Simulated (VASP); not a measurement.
**A VASP 6.6.1 single-point calculation on RbMgF$_{3}$**

INCAR

```
LWAVE = .FALSE.
EDIFF = 1E-7
ISIF = 2
SIGMA = 0.02
NELM = 120
ISMEAR = -1
NBANDS = 24
LCHARG = .FALSE.
LASPH = .TRUE.
ENCUT = 450
PREC = Accurate
LREAL = .FALSE.
GGA = PE
IBRION = -1
NSW = 0
```

KPOINTS

```
KPOINTS created by Atomic Simulation Environment
0
Gamma
6 6 6
0 0 0
```

POSCAR

```
Rb Mg F
 1.0000000000000000
     4.0265010891999999    0.0000000000000000    0.0000000000000000
     0.0000000000000000    4.0265010891999999    0.0000000000000000
     0.0000000000000000    0.0000000000000000    4.0593820841000001
 Rb  Mg  F
   1   1   3
Cartesian
  0.0000000000000000  0.0000000000000000  0.0000000000000000
  2.0132505446000000  2.0132505446000000  2.0296910420500001
  0.0000000000000000  2.0132505446000000  2.0296910420500001
  2.0132505446000000  0.0000000000000000  2.0296910420500001
  2.0132505446000000  2.0132505446000000  0.0000000000000000
```

The recommended PBE PAW datasets give the neutral cell 32 valence electrons.

Command

```
mpirun -np 1 vasp_std
```

Task: Predict the outcome of this run.

Result: It converged. Results: gap between bands v and c on the k mesh 7.45 eV; least direct gap on the k mesh 7.62 eV; pressure 2.8 GPa. Band v is the last that the valence electrons fill when counted band by band, and c is the next.

OSZICAR

```
N       E                     dE             d eps       ncg     rms          rms(c)
DAV:   1     0.160869968108E+03    0.16087E+03   -0.16196E+04  1920   0.114E+03
DAV:   2    -0.185203259693E+02   -0.17939E+03   -0.17317E+03  2504   0.269E+02
DAV:   3    -0.261688492920E+02   -0.76485E+01   -0.76208E+01  2456   0.530E+01
DAV:   4    -0.263300485345E+02   -0.16120E+00   -0.16119E+00  2640   0.689E+00
DAV:   5    -0.263325188788E+02   -0.24703E-02   -0.24703E-02  2576   0.630E-01    0.926E+00
DAV:   6    -0.240570643525E+02    0.22755E+01   -0.67097E+00  2336   0.224E+01    0.487E+00
DAV:   7    -0.240787179175E+02   -0.21654E-01   -0.54581E-01  2128   0.424E+00    0.248E+00
DAV:   8    -0.240774246132E+02    0.12933E-02   -0.60107E-02  2432   0.214E+00    0.648E-01
DAV:   9    -0.240777744655E+02   -0.34985E-03   -0.13476E-02  2312   0.876E-01    0.129E-01
DAV:  10    -0.240781906065E+02   -0.41614E-03   -0.95870E-04  2328   0.203E-01    0.306E-02
DAV:  11    -0.240782028988E+02   -0.12292E-04   -0.42314E-05  2560   0.437E-02    0.226E-02
DAV:  12    -0.240782052398E+02   -0.23410E-05   -0.67612E-06  2224   0.200E-02    0.301E-03
DAV:  13    -0.240782056412E+02   -0.40142E-06   -0.83603E-07  2360   0.630E-03    0.780E-04
DAV:  14    -0.240782056983E+02   -0.57075E-07   -0.19029E-08  1688   0.114E-03
   1 F= -.24078206E+02 E0= -.24078206E+02  d E =-.274796E-12
```

On sound settings PBE gives a gap of 7.44 eV on its mesh and a pressure of 4.8 GPa for the intended cell.

Time and hardware: the VASP run behind this (5 atoms in its input) took 35 s of wall time on one MPI rank of Intel Xeon Platinum 8488C. The host was shared with other jobs.
